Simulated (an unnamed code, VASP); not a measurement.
# Li2S: VASP beside the unnamed code

Wanted: the spread between two codes on one cell, functional and k mesh. The cell comes out of the VASP series on this material, whose earlier steps may have relaxed, scaled or displaced it; both programs get it as it stands.

Main program and level: unnamed code; plane waves, with VASP 6.6.1 beside it; relaxation of cell and atoms at PBEsol and relaxation of cell and atoms at r2SCAN with rVV10.

### Step 1. The starting structure

The structure is cubic, space group Fm-3m (No. 225). The conventional cell has a = 5.652 Å, b = 5.652 Å, c = 5.652 Å, α = 90.00°, β = 90.00°, γ = 90.00°. Nearest to S lie 8 Li at 2.45 Å. Li has 4 S at 2.45 Å nearest. Farther neighbours and most contacts between anions are not listed.

### Step 2. The unnamed code: relaxation of cell and atoms, PBEsol

The unnamed code runs on its default PAW (the set named soft_2) files.

The relaxed volume is the usual yardstick between codes: its relative difference is about their pressure difference at one cell divided by the bulk modulus.

The input, input.yaml:

```yaml
crystal:
  lattice:
    - [0.0, 2.8260379614, 2.8260379614]
    - [2.8260379614, 0.0, 2.8260379614]
    - [2.8260379614, 2.8260379614, 0.0]
  atoms:
    - { symbol: S, position: [0.0, 0.0, 0.0] }
    - { symbol: Li, position: [0.75, 0.75, 0.75] }
    - { symbol: Li, position: [0.25, 0.25, 0.25] }
hamiltonian:
  xc: pbesol
  pseudopotentials: { kind: paw }
kpoints:
  mp_grid: { grid: [12, 12, 12] }
scf:
  occupations: { method: methfessel_paxton, width: 0.15 }
relax:
  f_tol: 0.01
  max_steps: 60
  cell: { stress_tol: 0.05 }
output:
  forces: true
  stress: true
```

Started as:

```console
$ dft run input.yaml --threads 4 --pin off --max-ram 9216MiB --backend cpu --events-out ev --progress --plain --runs-dir out
```

Numbers of over 12 decimals in the logs are rounded to 6 here.

Log:

```text
Engine: dft, aarch64-unknown-linux-gnu
Pseudopotentials: kind: paw
Pseudopotential: S, paw, valence charge 6, recommended cutoff 420 eV (normal), S.paw
Pseudopotential: Li, paw, valence charge 3, recommended cutoff 420 eV (normal), Li.paw
Functional definition: PBEsol
  exchange = pbesol_x
  correlation = pbesol_c
Crystal: 3 atoms, lattice volume = 45.140 Å³
Basis set: ecut = 420 eV, 893 PW (Γ), exchange–correlation on 54×54×54 points (8 copies of the dense FFT grid, shifted against one another)
Bands: 10, of which v1, the nominal top of the filled ones, is band 6 counted from 1 (5 counted from 0)
Symmetry: 48 space group operations
Space group: Fm-3m (ITA 225), of the structure as read, at distance tolerance 3.6e-5 Å
k-points: 72 of 1728
Non-local potential: S, projectors of the file, l = 0: 2, l = 1: 2, l = 2: 2
Non-local potential: Li, projectors of the file, l = 0: 3, l = 1: 2, l = 2: 1
PAW form: soft (Blöchl's): semilocal exchange-correlation on the pseudo side does not see the compensation charge
PAW frozen core: S, regenerated for the run's functional, and the local potential with it (the file was generated under x = pbe(κ = 0.804, μ = 0.219515), c = pbe(β = 0.066725))
PAW one-centre angular grid: S, 110 points (default); XC on 64 Gauss nodes
PAW one-centre angular grid: Li, 110 points (default); XC on 64 Gauss nodes
Initial density: superposition of atomic densities (neutral atoms: chi_scale 0, normalization atom), corrected by the library's trained network
Initial wavefunctions: pseudopotential atomic-orbital guess
Functional: x = pbesol(κ = 0.804, μ = 0.123457), c = pbesol(β = 0.046)
SCF iter   1: F=—  HF=-1294.965064 eV  |F-HF|=—  |Δ(HF+E_count)|=         —  Δρ=3.15e-3  dr2=6.48e-3  ethr=1.77e-3  ⟨swp⟩=5.1  Hψ=4284  notcnv=0
preconditioner: auto → none  [insulator: Δε(μ)=3.144 eV  Ē_g=10.898 eV  σ=0.150 eV  W_gap=1.00  n_scr=8 (ndim 8)  ℏωp=15.6 eV  f_vac=0.001  D(μ)=-0.00/eV (n_scr^D=0)  ε∞_Penn≈3.1]
SCF iter   2: F=—  HF=-1294.961597 eV  |F-HF|=—  |Δ(HF+E_count)|=   3.47e-3  S|Δr|=    0.00e0  Δρ=1.01e-3  dr2=2.30e-4  ethr=5.40e-5  ⟨swp⟩=2.3  Hψ=1546  notcnv=0
SCF iter   3: F=—  HF=-1294.961408 eV  |F-HF|=—  |Δ(HF+E_count)|=   1.89e-4  S|Δr|=    0.00e0  Δρ=2.89e-4  dr2=3.01e-5  ethr=1.91e-6  ⟨swp⟩=2.0  Hψ=880  notcnv=0
SCF iter   4: F=—  HF=-1294.961344 eV  |F-HF|=—  |Δ(HF+E_count)|=   6.34e-5  S|Δr|=    0.00e0  Δρ=4.82e-5  dr2=5.79e-7  ethr=2.51e-7  ⟨swp⟩=2.8  Hψ=1123  notcnv=0
SCF iter   5: F=-1294.961345 eV  HF=-1294.961345 eV  |F-HF|=2.52e-8  |Δ(HF+E_count)|=   3.10e-7  S|Δr|=    0.00e0  Δρ=6.78e-6  dr2=3.30e-8  ethr=8.33e-10  ⟨swp⟩=4.0  Hψ=2107  notcnv=0
SCF 1 converged in 5 iterations: F = -1294.961345 eV  dr2 = 3.30e-8
  greatest PAW one-centre occupation: 1.000 electrons in one spin orbital (limit 2), on the Li atom at site 2 (counted from 0), in its partial waves of l = 0
relax step   1: F+E_penalty+E_count = -1294.96134474 eV  Δ(F+E_penalty+E_count) = +0.000e0 eV  max|allowed force component| = 2.467e-17 eV/Å  Δτ_max = 0.0000 Å  P = +0.065 GPa  Ω = 45.140 Å³  (5 SCF iters, dr2 threshold 1.00e-7 eV, accepted)
[...]
relax step   2: F+E_penalty+E_count = -1294.96135556 eV  Δ(F+E_penalty+E_count) = -1.082e-5 eV  max|allowed force component| = 6.322e-17 eV/Å  Δτ_max = 0.0000 Å  P = +0.026 GPa  Ω = 45.182 Å³  energy of the carried Pulay correction = -9.830e-7 eV  (3 SCF iters, dr2 threshold 1.05e-8 eV, accepted)
[...]
relax step   3: F+E_penalty+E_count = -1294.96135687 eV  Δ(F+E_penalty+E_count) = -1.305e-6 eV  max|allowed force component| = 5.397e-17 eV/Å  Δτ_max = 0.0000 Å  P = +0.026 GPa  Ω = 45.182 Å³  stress off target by 2.57e-2 GPa  SCF on the basis re-selected at this cell (its energy is not comparable with the rows above)  (6 SCF iters)
basis re-selected at this cell: Δ(F+E_penalty+E_count) = -1.305e-6 eV, ΔP = -0.000 GPa vs the last step (what re-selecting the basis moved, of the pressure what is left beyond the Pulay correction that the steps carried, after the strain that the cell walked since its last selection, with what the two solves' SCF thresholds leave and, on support functions, any second-order correction that the steps lacked; it is no m [...]
SCF converged after 6 iterations
Stability not checked: this state was not tested for a lower state beside it, because cold or Methfessel-Paxton smearing, or corrected tetrahedra, fill the levels in a way that the test cannot read (fill_not_monotonic; see scf.lower_state_search)
Free energy (F): -1294.961357 eV
Harris-Foulkes:  -1294.961357 eV  (|F-HF|=6.82e-12)
Internal energy: -1294.961357 eV  (E = F + TS)
E sigma→0 (E₀):  -1294.961357 eV
Fermi energy:    4.050172 eV
Step filling:    the computed levels leave a gap of 3.2034 eV = 21.4 smearing widths at the electron count; against every level under it full and every level over it empty, smearing changes F+E_penalty+E_count by +4.46e-51 meV and its σ→0 estimate by -2.51e-49 meV
--- Per-component energies (eV) ---
  E_band       = -174.251770
  E_kinetic    = 152.726070
  E_local      = -363.861775  (includes V_loc(G=0)·N_el)
  E_nonlocal   = -37.746039
  E_hartree    = 110.014435
  E_xc         = -118.846821
  E_vxc        = -116.903043  (∫ρ·V_xc dr)
  E_paw        = -623.519891  (= ΣΔE_a)
  E_vpaw       = -28.495922  (= ΣTr[D̂ρ^β])
  E_aug_tail   = 0.000035  (compensation charges beyond the density's cutoff)
  E_ewald      = -413.789320
  E_core_change = 0.061949  (= ΣΔE_core)
  E_smearing   = 0.000000  (= −TS)
  E_closure    = 0.000000  (closes the sum)
  Σ components = -1294.961357   (vs F -1294.961357, Δ=0.00e0)
--- Forces (eV/Å), atoms counted from 1 ---
  atom   1  S     -0.00000000     0.00000000    -0.00000000
  atom   2  Li    -0.00000000     0.00000000    -0.00000000
  atom   3  Li     0.00000000     0.00000000     0.00000000
  max |Σ_I F_I| component: 1.85e-17 eV/Å
--- Stress (GPa, compression-positive) ---
        0.025688      -0.000000      -0.000000
       -0.000000       0.025688      -0.000000
       -0.000000      -0.000000       0.025688
  P = ⅓ Tr σ = 0.0257 GPa (0.257 kbar)
--- Relaxed structure (2 steps of the walk, 2 accepted, 1 SCFs on fresh bases) ---
  F+E_penalty+E_count = -1294.96135687 eV   max|allowed force component| = 5.397e-17 eV/Å   (the final SCF, on the basis selected at the relaxed cell)
  cell:  # Å, volume = 45.1820 Å³
    - [0, 2.826909, 2.826909]
    - [2.826909, 0, 2.826909]
    - [2.826909, 2.826909, 0]
  atoms:
    - { symbol: S, position: [0, 0, 0] }
    - { symbol: Li, position: [0.750000, 0.750000, 0.750000] }
    - { symbol: Li, position: [0.25, 0.25, 0.25] }
```

Run time: 1.3 s. Hardware: 4 threads of Arm Neoverse V2, shared host; peak memory 0.34 GiB; 4.2 s of CPU time.

### Step 3. VASP: relaxation of cell and atoms, PBEsol

The same cell, functional, mesh and smearing now go to VASP, with its own data sets and cutoff.

Lines of VASP's logs that name or quote its potential files are left out.

The input, INCAR:

```
SYSTEM = Li2S
PREC = Accurate
ENCUT = 650
EDIFF = 1E-06
NELM = 100
ISMEAR = 1
SIGMA = 0.15
LREAL = .FALSE.
ALGO = Normal
GGA = PS
NBANDS = 12
LORBIT = 11
LWAVE = .FALSE.
LCHARG = .FALSE.
KPAR = 4
IBRION = 2
NSW = 50
ISIF = 3
EDIFFG = -0.006
```

The input, POSCAR:

```
Li2S
1.0
    0.0000000000      2.8260379614      2.8260379614
    2.8260379614      0.0000000000      2.8260379614
    2.8260379614      2.8260379614      0.0000000000
S Li
1 2
Direct
    0.0000000000      0.0000000000      0.0000000000
    0.7500000000      0.7500000000      0.7500000000
    0.2500000000      0.2500000000      0.2500000000
```

The input, KPOINTS:

```
Automatic mesh
0
Gamma
12 12 12
0 0 0
```

PAW data sets: S and Li_sv (PBE family, release 64).

Started as:

```console
$ mpirun -np 4 vasp_std
```

Log:

```text
[banner, memory and clock lines left out]
running    4 mpi-ranks, on    1 nodes
 distrk:  each k-point on    1 cores,    4 groups
 distr:  one band on    1 cores,    1 groups

 POSCAR found type information on POSCAR S Li
 POSCAR found :  2 types and       3 ions
|                                                                             |
|               ----> ADVICE to this user running VASP <----                  |
|                                                                             |
|     You enforced a specific xc type in the INCAR file but a different       |
|     [... a line on the potential file left out ...]
|     I HOPE YOU KNOW WHAT YOU ARE DOING!                                     |
|                                                                             |

 LDA part: xc-table for (Slater+PW92), standard interpolation
 POSCAR, INCAR and KPOINTS ok, starting setup
 FFT: planning ... GRIDC
 FFT: planning ... GRID_SOFT
 FFT: planning ... GRID
 WAVECAR not read
 entering main loop
       N       E                     dE             d eps       ncg     rms          rms(c)
DAV:   1     0.503874936607E+02    0.50387E+02   -0.62266E+03  1728   0.114E+03
DAV:   2    -0.527735916001E+01   -0.55665E+02   -0.52519E+02  2064   0.219E+02
DAV:   3    -0.124285709640E+02   -0.71512E+01   -0.71070E+01  3168   0.538E+01
DAV:   4    -0.126658941575E+02   -0.23732E+00   -0.23721E+00  2460   0.119E+01
DAV:   5    -0.126709847962E+02   -0.50906E-02   -0.50903E-02  2560   0.149E+00    0.362E+00
DAV:   6    -0.123969089363E+02    0.27408E+00   -0.45841E-01  2072   0.287E+00    0.261E+00
DAV:   7    -0.123724609842E+02    0.24448E-01   -0.12426E-01  2408   0.169E+00    0.151E+00
DAV:   8    -0.123769272569E+02   -0.44663E-02   -0.25010E-02  2420   0.961E-01    0.588E-01
DAV:   9    -0.123765502416E+02    0.37702E-03   -0.75935E-04  2280   0.178E-01    0.382E-01
DAV:  10    -0.123766018651E+02   -0.51624E-04   -0.81641E-04  1880   0.164E-01    0.190E-01
DAV:  11    -0.123765968378E+02    0.50274E-05   -0.49177E-05  2316   0.593E-02    0.789E-02
DAV:  12    -0.123765968331E+02    0.46890E-08   -0.26597E-06  2296   0.140E-02
   1 F= -.12376597E+02 E0= -.12376917E+02  d E =-.123766E+02
 curvature:   0.00 expect dE= 0.000E+00 dE for cont linesearch  0.000E+00
 trial: gam= 0.00000 g(F)=  0.850E-47 g(S)=  0.894E-05 ort = 0.000E+00 (trialstep = 0.100E+01)
 search vector abs. value=  0.894E-05
 reached required accuracy - stopping structural energy minimisation
```

OUTCAR, selected parts (step 3):

```text
ion  position               nearest neighbor table
   1  0.000  0.000  0.000-   2 2.45   2 2.45   2 2.45   3 2.45   3 2.45   3 2.45   3 2.45   2 2.45

  LATTYP: Found a face centered cubic cell.
 ALAT       =     5.6520759228

 Subroutine GETGRP returns: Found 48 space group operations
 (whereof 48 operations were pure point group operations)

The static configuration has the point symmetry O_h .

 Found     72 irreducible k-points:

   k-points           NKPTS =     72   k-points in BZ     NKDIM =     72   number of bands    NBANDS=     12

   dimension x,y,z NGX =    36 NGY =   36 NGZ =   36
   dimension x,y,z NGXF=    72 NGYF=   72 NGZF=   72

   ENCUT  =  650.0 eV  47.77 Ry    6.91 a.u.   8.31  8.31  8.31*2*pi/ulx,y,z

   NELECT =      12.0000    total number of electrons

 k-points in reciprocal lattice and weights: Automatic mesh
   0.00000000  0.00000000  0.00000000       0.001
   0.08333333  0.00000000  0.00000000       0.005
   0.16666667  0.00000000  0.00000000       0.005
   0.25000000  0.00000000  0.00000000       0.005
   0.33333333  0.00000000  0.00000000       0.005
   0.41666667  0.00000000  0.00000000       0.005
   0.50000000  0.00000000  0.00000000       0.002
   0.08333333  0.08333333  0.00000000       0.003
   0.16666667  0.08333333  0.00000000       0.014
[...]
-0.33333333  0.50000000  0.16666667       0.007
  -0.25000000  0.50000000  0.25000000       0.003

 average (electrostatic) potential at core
       1 -87.7512       2 -61.1878       3 -61.1878

 E-fermi :   1.6058

 k-point     1 :       0.0000    0.0000    0.0000
  band No.  band energies     occupation
    ...
      2     -41.8360      2.00000
      3      -9.5206      2.00000
      4       1.5639      1.45222
      5       1.5639      1.45222
      6       1.5639      1.45222
      7       5.7913      0.00000
      8       7.7220      0.00000
      9       7.7220      0.00000
     10       7.7221      0.00000
     11      12.7605      0.00000
    ...

 k-point     2 :       0.0833    0.0000    0.0000
  band No.  band energies     occupation
    ...
      2     -41.8369      2.00000
      3      -9.4936      2.00000
      4       1.2574      2.00493
      5       1.5206      1.80998
      6       1.5206      1.80998
      7       6.0145      0.00000
      8       7.8381      0.00000
      9       7.8381      0.00000
     10       7.8917      0.00000
     11      12.1256      0.00000
    ...

 k-point     3 :       0.1667    0.0000    0.0000
  band No.  band energies     occupation
    ...
      2     -41.8393      2.00000
      3      -9.4175      2.00000
      4       0.5623      2.00000
      5       1.4092      2.06891
      6       1.4092      2.06891
      7       6.4649      0.00000
      8       8.1052      0.00000
      9       8.1053      0.00000
     10       8.3635      0.00000
     11      11.4789      0.00000
    ...

  Total       -0.0136151     -0.0136151     -0.0136151      0.0000000      0.0000000      0.0000000
  in kB       -0.4832438     -0.4832438     -0.4832438      0.0000000      0.0000000      0.0000000
  external PRESSURE =      -0.4832438 kB  Pullay stress =       0.0000000 kB

  energy-cutoff  :      650.00
  volume of cell :       45.14
      direct lattice vectors                 reciprocal lattice vectors
     0.000000000  2.826037961  2.826037961    -0.176926144  0.176926144  0.176926144
     2.826037961  0.000000000  2.826037961     0.176926144 -0.176926144  0.176926144
     2.826037961  2.826037961  0.000000000     0.176926144  0.176926144 -0.176926144

 POSITION                                       TOTAL-FORCE (eV/Angst)
 -----------------------------------------------------------------------------------
      0.00000      0.00000      0.00000        -0.000000      0.000000     -0.000000
      4.23906      4.23906      4.23906         0.000000      0.000000     -0.000000
      1.41302      1.41302      1.41302        -0.000000     -0.000000      0.000000
 -----------------------------------------------------------------------------------
    total drift:                                0.000000      0.000000      0.000000

  FREE ENERGIE OF THE ION-ELECTRON SYSTEM (eV)
  ---------------------------------------------------
  free  energy   TOTEN  =       -12.3765968331 eV

  energy  without entropy=      -12.3775566444  energy(sigma->0) =      -12.37691677

 reached required accuracy - stopping structural energy minimisation

 total charge
# of ion       s       p       d       tot
------------------------------------------
    1        1.297   2.478   0.000   3.775
    2        2.023   0.067   0.000   2.090
    3        2.023   0.067   0.000   2.090
--------------------------------------------------
tot          5.343   2.611   0.000   7.954

[... 3 further parts left out ...]
```

Methfessel-Paxton smearing is not meant for a cell with a gap.

### Step 4. Side by side

Known differences besides the PAW data sets themselves: both relaxations stop at a tolerance, which leaves soft axes loose, and VASP keeps its plane-wave basis; the cutoff is 420 eV in the unnamed code and 650 eV in VASP; the unnamed code makes its cores anew for this functional, VASP keeps those of its PBE data sets; VASP leaves aspherical gradient terms in its spheres out (LASPH is not set), the unnamed code keeps them; the unnamed code adds a Pulay correction to the stress that steers its cell, VASP none. Total energies have different zeros and are not compared.

Both answers:

| quantity | unnamed code | VASP | difference |
| --- | --- | --- | --- |
| volume (Å³) | 45.18 | 45.14 | +0.09 % |
| edge a after relaxation, in the typed setting (Å) | 3.998 | 3.997 | +0.03 % |

The walks stopped with 0.03 GPa left in the unnamed code and -0.05 GPa in VASP; each walk ends within a tolerance, so the volume difference is uncertain by about these residues over the bulk modulus, most in soft cells.

(Continued in part 2 of 2.)

[Lines on the potential files, build, host, timing and source positions are cut from VASP's logs without a mark.]

[Logs are printed without paths, hosts, clocks, repeated set-up lines and the standing remarks that a program may print on its own settings, such as how far it seeks lower states.]

[Hosts, paths, dates, database ids (printed as entryN), source tags and the programs' standing remarks are cut or masked in the printed files.]
